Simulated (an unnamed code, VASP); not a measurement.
# GaN: VASP beside the unnamed code, part 2 of 2

One calculation is typed for both programs; each brings its own data sets. How far apart do they land? The cell is taken from a series of runs on this material, whose earlier steps may have relaxed, scaled, displaced or heated it; both programs get it as it stands.

VASP 6.6.1 and the unnamed code.

So far: Set-up; the unnamed code: zone-centre phonons, PBE.

**3. VASP: zone-centre phonons, PBE**

Level of this step: PBE; plane waves and PAW (N, Ga_d) (VASP).

The same cell, functional and mesh now go to VASP, with its own data sets.

Lines of VASP's logs that name or quote its potential files are left out.

The input, INCAR:

```
SYSTEM = GaN
PREC = Accurate
ENCUT = 600
EDIFF = 1E-08
NELM = 120
ISMEAR = 0
SIGMA = 0.01
LREAL = .FALSE.
ALGO = Normal
GGA = PE
NBANDS = 15
LORBIT = 11
LWAVE = .FALSE.
LCHARG = .FALSE.
ISIF = 2
IBRION = 8
LASPH = .TRUE.
GGA_COMPAT = .FALSE.
EFERMI = MIDGAP
KPAR = 2
```

The input, POSCAR:

```
GaN
1.0
    0.0208882614      2.2990141384      2.2486920130
    2.2990141384      0.0208882614      2.2486920130
    2.3199023998      2.3199023998      0.0000000000
N Ga
1 1
Direct
    0.2487844056      0.2487844056      0.2512155944
    0.0012155944      0.0012155944      0.9987844056
```

The input, KPOINTS:

```
Automatic mesh
0
Gamma
16 16 16
0 0 0
```

PAW data sets: N and Ga_d (PBE family, release 64).

On the command line:

```
$ mpirun -np 2 vasp_std
```

Numbers of over 12 decimals in the logs are rounded to 6 here.

The program printed:

```text
[banner, memory and clock lines left out]
running    2 mpi-ranks, on    1 nodes
 distrk:  each k-point on    1 cores,    2 groups
 distr:  one band on    1 cores,    1 groups

 POSCAR found type information on POSCAR N Ga
 POSCAR found :  2 types and       2 ions
 LDA part: xc-table for (Slater+PW92), standard interpolation
 POSCAR, INCAR and KPOINTS ok, starting setup
 FFT: planning ... GRIDC
 FFT: planning ... GRID_SOFT
 FFT: planning ... GRID
 WAVECAR not read
 entering main loop
       N       E                     dE             d eps       ncg     rms          rms(c)
DAV:   1     0.904793164881E+02    0.90479E+02   -0.10235E+04 20670   0.231E+03
DAV:   2    -0.698306225999E+01   -0.97462E+02   -0.90608E+02 21244   0.363E+02
DAV:   3    -0.139931158757E+02   -0.70101E+01   -0.69716E+01 21129   0.828E+01
DAV:   4    -0.140893461245E+02   -0.96230E-01   -0.96204E-01 23593   0.106E+01
DAV:   5    -0.140906620890E+02   -0.13160E-02   -0.13159E-02 22362   0.111E+00    0.758E+00
DAV:   6    -0.121501358170E+02    0.19405E+01   -0.52454E+00 28044   0.417E+01    0.268E+00
DAV:   7    -0.121552073511E+02   -0.50715E-02   -0.31895E-01 20639   0.727E+00    0.173E+00
DAV:   8    -0.121520670195E+02    0.31403E-02   -0.68828E-02 20912   0.362E+00    0.821E-01
DAV:   9    -0.121474581693E+02    0.46089E-02   -0.15947E-02 28370   0.293E+00    0.217E-01
DAV:  10    -0.121478495427E+02   -0.39137E-03   -0.15130E-03 20781   0.551E-01    0.105E-01
DAV:  11    -0.121477722764E+02    0.77266E-04   -0.26720E-04 27490   0.282E-01    0.770E-03
DAV:  12    -0.121477784991E+02   -0.62227E-05   -0.28298E-05 21647   0.648E-02    0.719E-03
DAV:  13    -0.121477783894E+02    0.10970E-06   -0.13852E-06 23845   0.122E-02    0.179E-03
DAV:  14    -0.121477783320E+02    0.57368E-07   -0.62085E-08 24929   0.281E-03    0.683E-04
DAV:  15    -0.121477783321E+02   -0.76398E-10   -0.40146E-09 17120   0.634E-04
   1 F= -.12147778E+02 E0= -.12147778E+02  d E =0.000000E+00
 Linear response reoptimize wavefunctions to high precision
DAV:   1    -0.121477783411E+02   -0.90076E-08   -0.43956E-10 14985   0.296E-04
DAV:   2    -0.121477783411E+02   -0.31832E-11   -0.12021E-10 11863   0.121E-04
 Linear response DOF=           4
 Linear response progress:
  Degree of freedom:   1/  4
       N       E                     dE             d eps       ncg     rms          rms(c)
RMM:   1    -0.235352192849E+00   -0.23535E+00    0.13514E-01147675   0.383E+00
RMM:   2    -0.229803634142E+00    0.55486E-02   -0.86430E-03109147   0.102E+00    0.133E-01
RMM:   3    -0.230991909330E+00   -0.11883E-02   -0.13058E-03121339   0.313E-01    0.673E-02
RMM:   4    -0.232330043855E+00   -0.13381E-02   -0.31684E-04116903   0.131E-01    0.187E-02
RMM:   5    -0.232474227053E+00   -0.14418E-03   -0.16079E-05124517   0.394E-02    0.398E-03
RMM:   6    -0.232389656440E+00    0.84571E-04   -0.12235E-06117401   0.103E-02    0.165E-03
RMM:   7    -0.232365535779E+00    0.24121E-04   -0.11093E-07123764   0.309E-03    0.858E-05
RMM:   8    -0.232366844132E+00   -0.13084E-05   -0.11435E-08121604   0.703E-04    0.458E-05
RMM:   9    -0.232366445705E+00    0.39843E-06   -0.17614E-09122594   0.226E-04    0.588E-06
RMM:  10    -0.232366384754E+00    0.60951E-07   -0.86358E-10124358   0.760E-05    0.377E-06
RMM:  11    -0.232366428655E+00   -0.43900E-07   -0.78875E-10124528   0.329E-05    0.509E-07
RMM:  12    -0.232366432555E+00   -0.39008E-08   -0.10071E-09112969   0.190E-05    0.260E-07
 first order change of Fermi-energy   0.11619E-03
 force on displaced ion       1 direction 1 : -11.002   0.329   0.000
 Linear response progress:
  Degree of freedom:   2/  4
       N       E                     dE             d eps       ncg     rms          rms(c)
RMM:   1    -0.235325417190E+00   -0.23533E+00    0.13280E-01 43598   0.381E+00
RMM:   2    -0.229951119384E+00    0.53743E-02   -0.85029E-03 32969   0.101E+00    0.132E-01
RMM:   3    -0.231141266538E+00   -0.11901E-02   -0.12783E-03 36472   0.309E-01    0.670E-02
RMM:   4    -0.232480894874E+00   -0.13396E-02   -0.30466E-04 35219   0.129E-01    0.188E-02
RMM:   5    -0.232628163236E+00   -0.14727E-03   -0.15804E-05 37516   0.388E-02    0.384E-03
RMM:   6    -0.232545253953E+00    0.82909E-04   -0.11565E-06 35318   0.102E-02    0.167E-03
RMM:   7    -0.232521836363E+00    0.23418E-04   -0.10627E-07 37341   0.303E-03    0.101E-04
RMM:   8    -0.232522397087E+00   -0.56072E-06   -0.52544E-09 37113   0.709E-04    0.416E-05
RMM:   9    -0.232522302854E+00    0.94233E-07   -0.11995E-09 37257   0.209E-04    0.163E-05
RMM:  10    -0.232522109062E+00    0.19379E-06   -0.38341E-10 36118   0.775E-05    0.304E-06
RMM:  11    -0.232522137060E+00   -0.27998E-07   -0.67997E-10 37575   0.300E-05    0.994E-07
RMM:  12    -0.232522141816E+00   -0.47559E-08   -0.58242E-10 35591   0.156E-05    0.326E-07
 first order change of Fermi-energy   0.23992E-01
 force on displaced ion       1 direction 3 :   0.000   0.000 -10.797
 Linear response progress:
  Degree of freedom:   3/  4
       N       E                     dE             d eps       ncg     rms          rms(c)
RMM:   1    -0.160912092771E+00   -0.16091E+00    0.20179E-01 78827   0.865E+00
RMM:   2    -0.159229253263E+00    0.16828E-02   -0.31186E-02121677   0.165E+00    0.526E-02
RMM:   3    -0.159398692405E+00   -0.16944E-03   -0.23635E-03122908   0.403E-01    0.325E-02
RMM:   4    -0.158984954571E+00    0.41374E-03   -0.18522E-04128561   0.123E-01    0.350E-03
RMM:   5    -0.158991333150E+00   -0.63786E-05   -0.14131E-05133496   0.366E-02    0.218E-03
RMM:   6    -0.158995505871E+00   -0.41727E-05   -0.13507E-06130895   0.125E-02    0.403E-04
RMM:   7    -0.158996136074E+00   -0.63020E-06    0.23374E-09135737   0.433E-03    0.339E-04
RMM:   8    -0.158997877154E+00   -0.17411E-05    0.16598E-07129130   0.170E-03    0.532E-05
RMM:   9    -0.158997900504E+00   -0.23349E-07    0.12454E-07135691   0.623E-04    0.184E-05
RMM:  10    -0.158997983866E+00   -0.83363E-07    0.46865E-08134310   0.251E-04    0.300E-06
RMM:  11    -0.158997992484E+00   -0.86180E-08    0.32692E-08133621   0.102E-04    0.244E-06
 first order change of Fermi-energy  -0.93289E-05
 force on displaced ion       2 direction 1 : -10.998   0.333   0.000
 Linear response progress:
  Degree of freedom:   4/  4
       N       E                     dE             d eps       ncg     rms          rms(c)
RMM:   1    -0.160564204486E+00   -0.16056E+00    0.21668E-01 23789   0.867E+00
RMM:   2    -0.159107720808E+00    0.14565E-02   -0.31488E-02 36470   0.164E+00    0.522E-02
RMM:   3    -0.159237700609E+00   -0.12998E-03   -0.22100E-03 37121   0.391E-01    0.323E-02
RMM:   4    -0.158834274130E+00    0.40343E-03   -0.17013E-04 38591   0.119E-01    0.384E-03
RMM:   5    -0.158819632398E+00    0.14642E-04   -0.13387E-05 40280   0.364E-02    0.214E-03
RMM:   6    -0.158825283630E+00   -0.56512E-05   -0.15462E-06 39376   0.122E-02    0.457E-04
RMM:   7    -0.158826048435E+00   -0.76480E-06   -0.38112E-07 40802   0.432E-03    0.273E-04
RMM:   8    -0.158827646979E+00   -0.15985E-05   -0.52176E-08 39033   0.163E-03    0.359E-05
RMM:   9    -0.158827591759E+00    0.55221E-07   -0.40025E-08 40215   0.629E-04    0.183E-05
RMM:  10    -0.158827672038E+00   -0.80279E-07    0.15563E-08 40120   0.249E-04    0.528E-06
RMM:  11    -0.158827674526E+00   -0.24878E-08   -0.93394E-09 39515   0.986E-05    0.120E-06
 first order change of Fermi-energy  -0.22770E-01
 force on displaced ion       2 direction 3 :  -0.000  -0.000 -10.782
 Linear response finished
```

Parts of OUTCAR (step 3):

```text
ion  position               nearest neighbor table
   1  0.249  0.249  0.251-   2 1.97   2 1.97   2 1.98   2 1.98
   2  0.001  0.001  0.999-   1 1.97   1 1.97   1 1.98   1 1.98

  LATTYP: Found a body centered orthorhombic cell.
 ALAT       =     3.2217565120
 B/A-ratio  =     1.0183381099
 C/A-ratio  =     1.3959416266

 Subroutine GETGRP returns: Found  4 space group operations
 (whereof  4 operations were pure point group operations)

The static configuration has the point symmetry C_2v.

 Found    621 irreducible k-points:

   k-points           NKPTS =    621   k-points in BZ     NKDIM =    621   number of bands    NBANDS=     15

   dimension x,y,z NGX =    28 NGY =   28 NGZ =   28
   dimension x,y,z NGXF=    56 NGYF=   56 NGZF=   56

   ENCUT  =  600.0 eV  44.10 Ry    6.64 a.u.   6.42  6.42  6.55*2*pi/ulx,y,z

   NELECT =      18.0000    total number of electrons

 k-points in reciprocal lattice and weights: Automatic mesh
   0.00000000  0.00000000  0.00000000       0.000
   0.06250000 -0.00000000  0.00000000       0.001
   0.12500000 -0.00000000  0.00000000       0.001
   0.18750000 -0.00000000  0.00000000       0.001
   0.25000000 -0.00000000  0.00000000       0.001
   0.31250000  0.00000000  0.00000000       0.001
   0.37500000 -0.00000000  0.00000000       0.001
   0.43750000 -0.00000000  0.00000000       0.001
   0.50000000 -0.00000000  0.00000000       0.000
[...]
0.25000000  0.25000000  0.50000000       0.000
  -0.25000000  0.25000000  0.50000000       0.000

 average (electrostatic) potential at core
       1 -62.4707       2 -63.9373

  Total       -0.3911959     -0.3911959     -0.0117428     -0.3790542      0.0000000      0.0000000
  in kB      -26.3692325    -26.3692325     -0.7915443    -25.5508011      0.0000000      0.0000000
  external PRESSURE =     -17.8433364 kB  Pullay stress =       0.0000000 kB

  energy-cutoff  :      600.00
  volume of cell :       23.77
      direct lattice vectors                 reciprocal lattice vectors
     0.020888261  2.299014138  2.248692013    -0.219478654  0.219478654  0.222351481
     2.299014138  0.020888261  2.248692013     0.219478654 -0.219478654  0.222351481
     2.319902400  2.319902400  0.000000000     0.215526308  0.215526308 -0.222351481

 POSITION                                       TOTAL-FORCE (eV/Angst)
 -----------------------------------------------------------------------------------
      1.15995      1.15995      1.11888        -0.000000     -0.000000      0.001287
      2.31990      2.31990      0.00547         0.000000      0.000000     -0.001287
 -----------------------------------------------------------------------------------
    total drift:                                0.000001      0.000001      0.000108

 Eigenvectors and eigenvalues of the dynamical matrix
 ----------------------------------------------------

   1 f  =   15.411405 THz    96.832714 2PiTHz  514.069137 cm-1    63.736421 meV
             X         Y         Z           dx          dy          dz
      1.159951  1.159951  1.118879     0.645283   -0.645283    0.000000
      2.319902  2.319902  0.005467    -0.289153    0.289153    0.000000

   2 f  =   15.042254 THz    94.513269 2PiTHz  501.755584 cm-1    62.209736 meV
             X         Y         Z           dx          dy          dz
      1.159951  1.159951  1.118879     0.000000    0.000000    0.912669
      2.319902  2.319902  0.005467     0.000000    0.000000   -0.408699

   3 f  =   14.955896 THz    93.970663 2PiTHz  498.874976 cm-1    61.852586 meV
             X         Y         Z           dx          dy          dz
      1.159951  1.159951  1.118879    -0.645316   -0.645316    0.000000
      2.319902  2.319902  0.005467     0.289079    0.289079    0.000000

   4 f/i=    0.000199 THz     0.001248 2PiTHz    0.006627 cm-1     0.000822 meV
             X         Y         Z           dx          dy          dz
      1.159951  1.159951  1.118879     0.289153   -0.289153    0.000000
      2.319902  2.319902  0.005467     0.645283   -0.645284    0.000000

   5 f/i=    0.001893 THz     0.011891 2PiTHz    0.063129 cm-1     0.007827 meV
             X         Y         Z           dx          dy          dz
      1.159951  1.159951  1.118879     0.289079    0.289079    0.000000
      2.319902  2.319902  0.005467     0.645316    0.645316    0.000000

   6 f/i=    0.003895 THz     0.024471 2PiTHz    0.129912 cm-1     0.016107 meV
             X         Y         Z           dx          dy          dz
      1.159951  1.159951  1.118879     0.000000    0.000000   -0.408699
      2.319902  2.319902  0.005467     0.000000    0.000000   -0.912669

 ELASTIC MODULI CONTR FROM IONIC RELAXATION (kBar)
 Direction    XX          YY          ZZ          XY          YZ          ZX
 --------------------------------------------------------------------------------
 XX          -1.9332     -1.9332     -2.1993     21.6075      0.0000      0.0000
 YY          -1.9332     -1.9332     -2.1993     21.6075      0.0000      0.0000
 ZZ          -2.1993     -2.1993     -2.5022     24.5826      0.0000      0.0000
 XY          21.6075     21.6075     24.5826   -241.5113      0.0000      0.0000
 YZ           0.0000      0.0000      0.0000      0.0000   -244.7373     32.9890
 ZX           0.0000      0.0000      0.0000      0.0000     32.9890   -240.3646
 --------------------------------------------------------------------------------
```

**4. Side by side**

Known differences besides the potentials themselves: fixed occupations in the unnamed code, narrow Gaussian smearing in VASP; the cutoff is 420 eV in the unnamed code and 600 eV in VASP. Total energies have different zeros and are not compared.

Compared:

| quantity | unnamed code | VASP | difference |
| --- | --- | --- | --- |
| optical mode 1 (cm⁻¹) | 501.8 | 498.9 | +0.59 % |
| optical mode 2 (cm⁻¹) | 504.6 | 501.8 | +0.57 % |
| optical mode 3 (cm⁻¹) | 517.0 | 514.1 | +0.57 % |

Modes are paired by rising frequency, not by their patterns, so a pair may set unlike modes beside each other; they are those without the splitting of longitudinal modes.

**5. Summary of results**

| Item | Value |
| --- | --- |
| r.m.s. difference of the optical zone-centre modes, each program's sorted by frequency (zone-centre phonons, PBE) | 2.9 cm⁻¹ |
| difference in optical mode 1 (zone-centre phonons, PBE) | +0.6 % |

The r.m.s. difference of the optical zone-centre modes, each program's sorted by frequency is 2.9 cm⁻¹ (zone-centre phonons, PBE). Among the rows given in per cent, the largest difference of the zone-centre phonons, PBE pair is in optical mode 1, +0.6 %. How closely two codes agree says nothing of how well the functional describes the real material.

[Lines on the potential files, build, host, timing and source positions are cut from VASP's logs without a mark.]

[Logs are printed without paths, hosts, clocks, repeated set-up lines and the standing remarks that a program may print on its own settings, such as how far it seeks lower states.]

[Hosts, paths, dates, database ids (printed as entryN), source tags and the programs' standing remarks are cut or masked in the printed files.]

[VASP runs that did not converge can be left out without a line of their own.]
